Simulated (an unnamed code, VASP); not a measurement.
## H9C7N2 (amorphous polyacrylonitrile at 400 K) in two plane-wave programs

Wanted: the spread between two codes on one cell, functional and k mesh. The cell is taken from a series of runs on this material, whose earlier steps may have relaxed, scaled, displaced or heated it; both programs get it as it stands.

Method: plane waves, with VASP 6.6.1 beside it; PBE with D3(BJ), in the unnamed code.

## (1) The structure

The cell holds 108 atoms: 42 C, 12 N and 54 H. Cell: a = 10.079 Å, b = 11.008 Å, c = 10.256 Å, α = 94.9°, β = 87.6°, γ = 89.0°. As first built, before any earlier steps moved the atoms or strained the cell (in the runner's words): 3 polyacrylonitrile chains of 4 units placed at random, at 1.06 g/cm^3; overlaps pushed apart, then 20 ps at 800 K with MMFF94 bonds, angles, torsions, charges and radii (Halgren, J. Comput. Chem. 17, 490 (1996)) in harmonic and 12-6 forms; charges of ions scaled by 0.8. Snapshot after 30 ps at 400 K and fixed volume.

## (2) VASP: single point, PBE with D3(BJ), pair 1

With cell and atoms fixed, the geometry can't cause a difference; cores, projectors, grids and the points listed under the comparison can.

Lines of VASP's logs that name or quote its potential files are left out.

INCAR reads:

```
SYSTEM = H9C7N2
PREC = Accurate
ENCUT = 600
EDIFF = 1E-06
NELM = 120
ISMEAR = -1
SIGMA = 0.025
LREAL = Auto
ALGO = Normal
GGA = PE
IVDW = 12
NBANDS = 216
LORBIT = 11
LWAVE = .FALSE.
LCHARG = .FALSE.
ISIF = 2
LASPH = .TRUE.
GGA_COMPAT = .FALSE.
EFERMI = MIDGAP
NCORE = 2
```

POSCAR reads:

```
H9C7N2
1.0
   10.0763700000      0.0994100000      0.2187900000
    0.0994100000     10.9978900000     -0.4545500000
    0.2187900000     -0.4545500000     10.2439300000
C N H
42 12 54
Direct
    0.9589600000      0.0472900000      0.2571900000
    0.8573500000      0.1427300000      0.2249000000
    0.8507800000      0.2598200000      0.3204300000
    0.9823100000      0.3121400000      0.3323000000
    0.7485000000      0.3540900000      0.2770900000
    0.6461900000      0.4070000000      0.3847100000
    0.7132200000      0.4801400000      0.4868300000
    0.5578500000      0.3113500000      0.4460100000
    0.4314200000      0.2779100000      0.3721500000
    0.4600400000      0.2416800000      0.2330400000
    0.3563500000      0.1702200000      0.4269500000
    0.2876400000      0.1925900000      0.5639600000
    0.3806200000      0.2115000000      0.6685300000
    0.2020900000      0.0825200000      0.5923000000
    0.6920500000      0.4273800000      0.8737000000
    0.7341900000      0.2974700000      0.8959600000
    0.7784200000      0.2199200000      0.7685400000
    0.8963000000      0.2703100000      0.7081200000
    0.8031200000      0.0834200000      0.7885600000
    0.6858500000      0.0024100000      0.7472300000
    0.6634800000      0.0101700000      0.6084300000
    0.7091200000      0.8674800000      0.7758500000
    0.6049600000      0.8193500000      0.8718900000
    0.4713300000      0.8279800000      0.8226200000
    0.6044900000      0.8839500000      0.0115600000
    0.5173500000      0.8180100000      0.1100300000
    0.5882100000      0.7106000000      0.1481200000
    0.4715000000      0.9012700000      0.2319200000
    0.3079400000      0.4980300000      0.1108000000
    0.3211900000      0.4486600000      0.9672500000
[... 72 atom lines left out ...]
    0.2270400000      0.6921600000      0.3985000000
    0.1665700000      0.5440300000      0.4177000000
    0.9435200000      0.6173100000      0.4701000000
    0.8874600000      0.6988800000      0.2617900000
    0.0543400000      0.7436200000      0.2334400000
    0.0163200000      0.5860000000      0.2359100000
```

KPOINTS reads:

```
Automatic mesh
0
Gamma
1 1 1
0 0 0
```

PAW data sets: C, N and H (PBE family, release 64).

Command:

```bash
$ mpirun -np 8 vasp_gam
```

Numbers of over 12 decimals in the logs are rounded to 6 here.

The log of the run:

```text
[banner, memory and clock lines left out]
running    8 mpi-ranks, on    1 nodes
[...]
LDA part: xc-table for (Slater+PW92), standard interpolation
 POSCAR, INCAR and KPOINTS ok, starting setup
[...]
entering main loop
       N       E                     dE             d eps       ncg     rms          rms(c)
DAV:   1     0.202580849606E+04    0.20258E+04   -0.15686E+05   440   0.135E+03
DAV:   2    -0.483559245002E+03   -0.25094E+04   -0.23722E+04   552   0.294E+02
DAV:   3    -0.724296763931E+03   -0.24074E+03   -0.23838E+03   544   0.925E+01
DAV:   4    -0.730428933017E+03   -0.61322E+01   -0.61093E+01   552   0.168E+01
[...]
DAV:  17    -0.671004167059E+03   -0.23249E-05   -0.13803E-04   544   0.343E-02    0.135E-02
DAV:  18    -0.671004170107E+03   -0.30479E-05   -0.52736E-05   512   0.152E-02    0.756E-03
DAV:  19    -0.671004169793E+03    0.31410E-06   -0.32221E-06   512   0.533E-03
   1 F= -.67764551E+03 E0= -.67764551E+03  d E =0.000000E+00
```

OUTCAR, selected parts (step 2):

```text
  FREE ENERGIE OF THE ION-ELECTRON SYSTEM (eV)
  ---------------------------------------------------
  free  energy   TOTEN  =      -677.6455098288 eV

  energy  without entropy=     -677.6455098288  energy(sigma->0) =     -677.64550983
```

The run ends at a pressure of 0.13 GPa, with forces up to 0.40 eV/Å.

## (3) the unnamed code: single point, PBE with D3(BJ), pair 1

The unnamed code runs on its default PAW (the set named soft_2) files.

The same cell, functional, mesh and smearing now go to the unnamed code, which takes its cutoff from its data sets.

input.yaml reads:

```yaml
crystal:
  lattice:
    - [10.07637, 0.09941, 0.21879]
    - [0.09941, 10.99789, -0.45455]
    - [0.21879, -0.45455, 10.24393]
  atoms:
    - { symbol: C, position: [0.95896, 0.04729, 0.25719] }
    - { symbol: C, position: [0.85735, 0.14273, 0.2249] }
    - { symbol: C, position: [0.85078, 0.25982, 0.32043] }
    - { symbol: C, position: [0.98231, 0.31214, 0.3323] }
    - { symbol: "N", position: [0.08821, 0.35172, 0.33893] }
    - { symbol: C, position: [0.7485, 0.35409, 0.27709] }
    - { symbol: C, position: [0.64619, 0.407, 0.38471] }
    - { symbol: C, position: [0.71322, 0.48014, 0.48683] }
    - { symbol: "N", position: [0.76889, 0.53867, 0.5659] }
    - { symbol: C, position: [0.55785, 0.31135, 0.44601] }
    - { symbol: C, position: [0.43142, 0.27791, 0.37215] }
    - { symbol: C, position: [0.46004, 0.24168, 0.23304] }
    - { symbol: "N", position: [0.48162, 0.20618, 0.12401] }
    - { symbol: C, position: [0.35635, 0.17022, 0.42695] }
    - { symbol: C, position: [0.28764, 0.19259, 0.56396] }
    - { symbol: C, position: [0.38062, 0.2115, 0.66853] }
    - { symbol: "N", position: [0.45233, 0.2219, 0.75438] }
    - { symbol: C, position: [0.20209, 0.08252, 0.5923] }
    - { symbol: H, position: [0.05998, 0.08274, 0.25005] }
    - { symbol: H, position: [0.93986, 0.01845, 0.35593] }
    - { symbol: H, position: [0.95607, 0.96678, 0.18644] }
    - { symbol: H, position: [0.87897, 0.16923, 0.12557] }
    - { symbol: H, position: [0.75675, 0.10568, 0.22774] }
    - { symbol: H, position: [0.82211, 0.23306, 0.4188] }
    - { symbol: H, position: [0.79871, 0.43019, 0.23519] }
    - { symbol: H, position: [0.69276, 0.30896, 0.19813] }
    - { symbol: H, position: [0.58302, 0.47265, 0.33886] }
    - { symbol: H, position: [0.61589, 0.22748, 0.45552] }
    - { symbol: H, position: [0.5248, 0.34812, 0.54473] }
    - { symbol: H, position: [0.3636, 0.35811, 0.37753] }
    - { symbol: H, position: [0.42542, 0.09195, 0.42582] }
    - { symbol: H, position: [0.27714, 0.14506, 0.36018] }
    - { symbol: H, position: [0.2219, 0.27399, 0.56749] }
    - { symbol: H, position: [0.15404, 0.09524, 0.69039] }
    - { symbol: H, position: [0.26353, 0.99875, 0.58644] }
    - { symbol: H, position: [0.12468, 0.07192, 0.52079] }
    - { symbol: C, position: [0.69205, 0.42738, 0.8737] }
    - { symbol: C, position: [0.73419, 0.29747, 0.89596] }
    - { symbol: C, position: [0.77842, 0.21992, 0.76854] }
    - { symbol: C, position: [0.8963, 0.27031, 0.70812] }
    - { symbol: "N", position: [0.99141, 0.30997, 0.66147] }
    - { symbol: C, position: [0.80312, 0.08342, 0.78856] }
    - { symbol: C, position: [0.68585, 0.00241, 0.74723] }
    - { symbol: C, position: [0.66348, 0.01017, 0.60843] }
    - { symbol: "N", position: [0.64734, 0.01784, 0.49787] }
    - { symbol: C, position: [0.70912, 0.86748, 0.77585] }
    - { symbol: C, position: [0.60496, 0.81935, 0.87189] }
    - { symbol: C, position: [0.47133, 0.82798, 0.82262] }
    - { symbol: "N", position: [0.36433, 0.83984, 0.787] }
    - { symbol: C, position: [0.60449, 0.88395, 0.01156] }
    - { symbol: C, position: [0.51735, 0.81801, 0.11003] }
    - { symbol: C, position: [0.58821, 0.7106, 0.14812] }
    - { symbol: "N", position: [0.64611, 0.62693, 0.1808] }
    - { symbol: C, position: [0.4715, 0.90127, 0.23192] }
    - { symbol: H, position: [0.60565, 0.42773, 0.81209] }
    - { symbol: H, position: [0.77132, 0.47555, 0.82387] }
    - { symbol: H, position: [0.66562, 0.47948, 0.9675] }
    - { symbol: H, position: [0.65065, 0.25067, 0.94059] }
    - { symbol: H, position: [0.81621, 0.2969, 0.96329] }
    - { symbol: H, position: [0.6987, 0.22778, 0.6991] }
    - { symbol: H, position: [0.81965, 0.07398, 0.89234] }
    - { symbol: H, position: [0.89234, 0.04702, 0.73295] }
    - { symbol: H, position: [0.59434, 0.04051, 0.79935] }
    - { symbol: H, position: [0.80627, 0.85856, 0.81864] }
    - { symbol: H, position: [0.71247, 0.80756, 0.68476] }
    - { symbol: H, position: [0.62834, 0.72151, 0.87653] }
    - { symbol: H, position: [0.56605, 0.97805, 0.01198] }
    - { symbol: H, position: [0.70743, 0.888, 0.04258] }
    - { symbol: H, position: [0.42823, 0.78478, 0.06037] }
    - { symbol: H, position: [0.55613, 0.93765, 0.28526] }
    - { symbol: H, position: [0.41264, 0.97734, 0.20071] }
    - { symbol: H, position: [0.4099, 0.85155, 0.29938] }
    - { symbol: C, position: [0.30794, 0.49803, 0.1108] }
    - { symbol: C, position: [0.32119, 0.44866, 0.96725] }
    - { symbol: C, position: [0.18829, 0.41522, 0.90475] }
    - { symbol: C, position: [0.13311, 0.30625, 0.95631] }
    - { symbol: "N", position: [0.0863, 0.22061, 0.99683] }
    - { symbol: C, position: [0.08107, 0.51785, 0.92091] }
    - { symbol: C, position: [0.11767, 0.62595, 0.84051] }
    - { symbol: C, position: [0.04517, 0.73478, 0.8984] }
    - { symbol: "N", position: [0.98299, 0.81719, 0.94842] }
    - { symbol: C, position: [0.08918, 0.59897, 0.69361] }
    - { symbol: C, position: [0.18981, 0.65634, 0.60069] }
    - { symbol: C, position: [0.32014, 0.59952, 0.61332] }
    - { symbol: "N", position: [0.4204, 0.54793, 0.62306] }
    - { symbol: C, position: [0.15576, 0.64041, 0.45481] }
    - { symbol: C, position: [0.01322, 0.68083, 0.42781] }
    - { symbol: C, position: [0.97986, 0.79993, 0.4956] }
    - { symbol: "N", position: [0.95504, 0.89372, 0.55298] }
    - { symbol: C, position: [0.99132, 0.67817, 0.28044] }
    - { symbol: H, position: [0.40667, 0.50733, 0.15109] }
    - { symbol: H, position: [0.25053, 0.43694, 0.16983] }
    - { symbol: H, position: [0.25874, 0.58848, 0.12405] }
    - { symbol: H, position: [0.37037, 0.51471, 0.90777] }
    - { symbol: H, position: [0.38549, 0.36667, 0.95626] }
    - { symbol: H, position: [0.20899, 0.39043, 0.79942] }
    - { symbol: H, position: [0.06716, 0.54941, 0.02492] }
    - { symbol: H, position: [0.98569, 0.48232, 0.88914] }
    - { symbol: H, position: [0.22396, 0.64502, 0.85013] }
    - { symbol: H, position: [0.08906, 0.49987, 0.66969] }
    - { symbol: H, position: [0.98842, 0.63139, 0.67671] }
    - { symbol: H, position: [0.19808, 0.75406, 0.6321] }
    - { symbol: H, position: [0.22704, 0.69216, 0.3985] }
    - { symbol: H, position: [0.16657, 0.54403, 0.4177] }
    - { symbol: H, position: [0.94352, 0.61731, 0.4701] }
    - { symbol: H, position: [0.88746, 0.69888, 0.26179] }
    - { symbol: H, position: [0.05434, 0.74362, 0.23344] }
    - { symbol: H, position: [0.01632, 0.586, 0.23591] }
kpoints:
  mp_grid: { grid: [1, 1, 1] }
hamiltonian:
  xc: pbe
  dispersion: d3bj
scf:
  occupations: { method: fermi_dirac, width: 0.025 }
output:
  forces: true
  stress: true
  populations: intrinsic
  dos:
    method: { smearing: { sigma: 0.15 } }
    de: 0.1
    projected: { site_lists: { C: [C], H: [H], "N": ["N"] } }
  eigenvalues: true
  write_density: true
  write_potential: true
  volumetric_format: npy
```

Command:

```bash
$ dft run input.yaml --threads 4 --pin off --max-ram 8192MiB --backend cpu --events-out ev --progress --plain --runs-dir out
```

The log of the run:

```text
Engine: dft, aarch64-unknown-linux-gnu
Pseudopotentials: kind: paw
Pseudopotential: C, paw, valence charge 4, recommended cutoff 420 eV (normal), C.paw
Pseudopotential: N, paw, valence charge 5, recommended cutoff 420 eV (normal), N.paw
Pseudopotential: H, paw, valence charge 1, recommended cutoff 420 eV (normal), H.paw
Functional definition: PBE
  parameter kappa = 0.804
  parameter beta = 0.066725
  exchange = pbe_x(kappa = kappa, mu = beta*pi^2/3)
  correlation = pbe_c(beta = beta)
Crystal: 108 atoms, lattice volume = 1132.491 Å³
Basis set: ecut = 420 eV, 22139 PW (Γ), exchange–correlation on 144×150×144 points (8 copies of the dense FFT grid, shifted against one another)
Bands: 249, of which v1, the nominal top of the filled ones, is band 141 counted from 1 (140 counted from 0)
Symmetry: 1 space group operations
Space group: P1 (ITA 1), of the structure as read, at distance tolerance 1.0e-4 Å
k-points: 1
Non-local potential: C, projectors of the file, l = 0: 2, l = 1: 2, l = 2: 1
Non-local potential: N, projectors of the file, l = 0: 2, l = 1: 2, l = 2: 1
Non-local potential: H, projectors of the file, l = 0: 2, l = 1: 1
PAW form: soft (Blöchl's): semilocal exchange-correlation on the pseudo side does not see the compensation charge
PAW one-centre angular grid: C, 110 points (default); XC on 64 Gauss nodes
PAW one-centre angular grid: N, 110 points (default); XC on 64 Gauss nodes
PAW one-centre angular grid: H, 110 points (default); XC on 64 Gauss nodes
Initial density: superposition of atomic densities (neutral atoms: chi_scale 0, normalization atom), corrected by the library's trained network
Initial wavefunctions: pseudopotential atomic-orbital guess
Functional: x = pbe(κ = 0.804, μ = 0.219515), c = pbe(β = 0.066725)
SCF iter   1: F=—  HF=-16011.780081 eV  |F-HF|=—  |Δ(HF+E_count)|=         —  Δρ=4.74e-3  dr2=4.20e-1  ethr=1.77e-3  ⟨swp⟩=6.0  Hψ=1149  notcnv=0  defer=32
preconditioner: auto → Resta (q_TF=auto, 2.164 Å⁻¹)  ε∞=2.5  [insulator: Δε(μ)=6.399 eV  Ē_g=15.023 eV  σ=0.025 eV  W_gap=1.00  n_scr=190 (ndim 8)  ℏωp=18.5 eV  f_vac=0.188  D(μ)=0.00/eV (n_scr^D=0)  ε∞_Penn≈2.5]
SCF iter   2: F=—  HF=-16011.742907 eV  |F-HF|=—  |Δ(HF+E_count)|=   3.72e-2  Δρ=2.64e-3  dr2=9.69e-2  ethr=1.49e-4  ⟨swp⟩=2.0  Hψ=429  notcnv=0  defer=99
SCF iter   3: F=—  HF=-16011.739072 eV  |F-HF|=—  |Δ(HF+E_count)|=   3.83e-3  Δρ=1.37e-3  dr2=3.19e-2  ethr=3.44e-5  ⟨swp⟩=3.0  Hψ=301  notcnv=0  defer=99
SCF iter   4: F=—  HF=-16011.738103 eV  |F-HF|=—  |Δ(HF+E_count)|=   9.69e-4  Δρ=4.26e-4  dr2=3.47e-3  ethr=1.13e-5  ⟨swp⟩=2.0  Hψ=292  notcnv=0  defer=99
SCF iter   5: F=—  HF=-16011.737937 eV  |F-HF|=—  |Δ(HF+E_count)|=   1.66e-4  Δρ=1.66e-4  dr2=4.16e-4  ethr=1.23e-6  ⟨swp⟩=2.0  Hψ=290  notcnv=0  defer=99
SCF iter   6: F=—  HF=-16011.738041 eV  |F-HF|=—  |Δ(HF+E_count)|=   1.04e-4  Δρ=1.63e-4  dr2=3.80e-4  ethr=1.48e-7  ⟨swp⟩=2.0  Hψ=290  notcnv=0  defer=99
SCF iter   7: F=—  HF=-16011.737985 eV  |F-HF|=—  |Δ(HF+E_count)|=   5.58e-5  Δρ=3.16e-5  dr2=1.23e-5  ethr=1.35e-7  ⟨swp⟩=2.0  Hψ=289  notcnv=0  defer=99
SCF iter   8: F=—  HF=-16011.738312 eV  |F-HF|=—  |Δ(HF+E_count)|=   3.27e-4  Δρ=9.64e-6  dr2=1.22e-6  ethr=4.36e-9  ⟨swp⟩=2.0  Hψ=388  notcnv=0  defer=99
SCF iter   9: F=—  HF=-16011.738312 eV  |F-HF|=—  |Δ(HF+E_count)|=   3.68e-7  Δρ=7.89e-6  dr2=8.38e-7  ethr=4.32e-10  ⟨swp⟩=2.0  Hψ=291  notcnv=0  defer=99
SCF iter  10: F=-16011.738312 eV  HF=-16011.738312 eV  |F-HF|=1.18e-8  |Δ(HF+E_count)|=   1.13e-7  Δρ=1.90e-6  dr2=4.78e-8  ethr=3.55e-11  ⟨swp⟩=17.0  Hψ=2122  notcnv=0
SCF 1 converged in 10 iterations: F = -16011.738312 eV  dr2 = 4.78e-8
  greatest PAW one-centre occupation: 0.842 electrons in one spin orbital (limit 2), on the N atom at site 88 (counted from 0), in its partial waves of l = 0
[...]
atom  42  C     -0.00531605    -0.00747350    -0.00178549
  atom  43  C     -0.00080279     0.00681942    -0.00177405
  atom  44  C      0.00886113     0.00821334     0.00093287
  atom  45  N     -0.00525869    -0.00386311    -0.00088669
  atom  46  C     -0.00980938    -0.00682047     0.00717644
  atom  47  C      0.00704477     0.00325589    -0.00668804
  atom  48  C      0.00648185     0.00180720    -0.00027918
  atom  49  N     -0.00284900    -0.00124687    -0.00158588
  atom  50  C      0.00151250    -0.00204996    -0.00342416
  atom  51  C      0.00181479     0.00552325    -0.00172669
  atom  52  C      0.00588825    -0.01863509     0.01547150
  atom  53  N     -0.00557676     0.01316496    -0.01032906
  atom  54  C     -0.00160861    -0.00145755    -0.00001092
  atom  55  H      0.00002499    -0.00087248     0.00003235
  atom  56  H     -0.00043123    -0.00201908     0.00061925
  atom  57  H      0.00089585    -0.00051513    -0.00156358
  atom  58  H      0.00222468     0.00256425    -0.00045065
  atom  59  H     -0.00131000    -0.00006569    -0.00083287
  atom  60  H      0.00179580    -0.00276341     0.00301120
  atom  61  H      0.00053746     0.00057099     0.00218843
  atom  62  H      0.00316268     0.00077159    -0.00179655
  atom  63  H      0.00066156     0.00016676    -0.00114172
  atom  64  H      0.00497994     0.00079533     0.00169172
  atom  65  H      0.00187481     0.00087669    -0.00081992
[...]
atom 101  H      0.00455498     0.00043813     0.00026206
  atom 102  H      0.00214245    -0.00044687     0.00027741
  atom 103  H      0.00242519     0.00107603    -0.00049865
  atom 104  H      0.00113245     0.00514960     0.00192819
  atom 105  H     -0.00131664    -0.00181824     0.00133704
  atom 106  H      0.00422699    -0.00042605     0.00177553
  atom 107  H     -0.00059812     0.00043940     0.00105522
  atom 108  H     -0.00220459     0.00717902     0.00153350
  max |Σ_I F_I| component: 1.79e-4 eV/Å
--- Stress (GPa, compression-positive) ---
       -0.023566       0.002846       0.003461
        0.002845       0.040093      -0.020579
        0.003461      -0.020579      -0.010999
  P = ⅓ Tr σ = 0.0018 GPa (0.018 kbar)
--- Band table (eV) ---
  k-point 0: bands = [... 137 lower, -2.2247, -2.1701, -2.1387, -2.0463, 4.2167, 4.3167, 4.3804, 4.4197, ... 104 higher]
--- intrinsic populations: 108 sites ---
  site symbol       q [e]
     0      C      4.5248
     1      C      4.2919
     2      C      4.1791
     3      C      3.8200
     4      N      5.2943
     5      C      4.3066
     6      C      4.1786
     7      C      3.8287
     8      N      5.2745
     9      C      4.3106
    10      C      4.1732
    11      C      3.8488
    12      N      5.2623
    13      C      4.2962
    14      C      4.1735
    15      C      3.8426
    16      N      5.2815
    17      C      4.5015
    18      H      0.8289
    19      H      0.8262
    20      H      0.8109
    21      H      0.8253
    22      H      0.8310
    23      H      0.8042
[...]
100      H      0.8078
   101      H      0.7839
   102      H      0.8284
   103      H      0.8075
   104      H      0.7846
   105      H      0.7997
   106      H      0.8214
   107      H      0.8244
  spilling = 0.000000 (of n_electrons = 282.000000)
```

Wall time 9.6 s (4 threads of Arm Neoverse V2, shared host); peak memory 1.1 GiB.

The column dr2 measures how far the density is from self-consistency, as an energy; F and HF (Harris–Foulkes) agree once it is small.

## (4) Side by side

Known differences besides the potentials themselves: the cutoff is 420 eV in the unnamed code and 600 eV in VASP (PREC = Accurate, projectors in real space). Total energies have different zeros and are not compared.

Both answers:

```csv
quantity,unnamed code,VASP,difference
pressure (GPa),0.00,0.13,-0.13
gap on the k mesh (eV),6.263,6.266,-0.003
```

Forces on 8 of the 108 atoms, those with the largest forces and the largest differences (eV/Å; atoms numbered as in POSCAR):

```csv
atom,"unnamed code x, y, z","VASP x, y, z"
C7,"0.001, -0.003, -0.006","-0.194, -0.208, -0.270"
C13,"0.003, 0.006, -0.007","-0.246, -0.022, -0.304"
C24,"0.006, 0.002, 0.000","0.369, -0.042, 0.132"
C41,"0.004, -0.002, -0.009","0.080, -0.337, -0.188"
N46,"0.005, -0.002, 0.008","0.254, 0.026, 0.305"
N47,"0.001, -0.005, 0.005","0.322, 0.153, -0.153"
N49,"-0.003, -0.001, -0.002","-0.366, 0.042, -0.135"
N54,"-0.002, 0.002, 0.005","-0.079, 0.340, 0.186"
```

The forces differ by 106 meV/Å r.m.s., where the r.m.s. force is 0.004 eV/Å in the unnamed code and 0.105 eV/Å in VASP: the atoms lie near their places of rest in the unnamed code, so a percentage would say little (all taken over all components). A gap on the mesh is an upper bound, since the band edges may lie between its points.

[end of part 1 of 2]

[Lines on the potential files, build, host, timing and source positions are cut from VASP's logs without a mark.]

[Logs are printed without paths, hosts, clocks, repeated set-up lines and the standing remarks that a program may print on its own settings, such as how far it seeks lower states.]

[Hosts, paths, dates, database ids (printed as entryN), source tags and the programs' standing remarks are cut or masked in the printed files.]

[VASP runs that did not converge can be left out without a line of their own.]

[The MMFF94 radii named for the starting cell were scaled by 0.96; in molecules described by MMFF94, hydrogen bound to N, O or S took a small fixed 12-6 site in their place.]
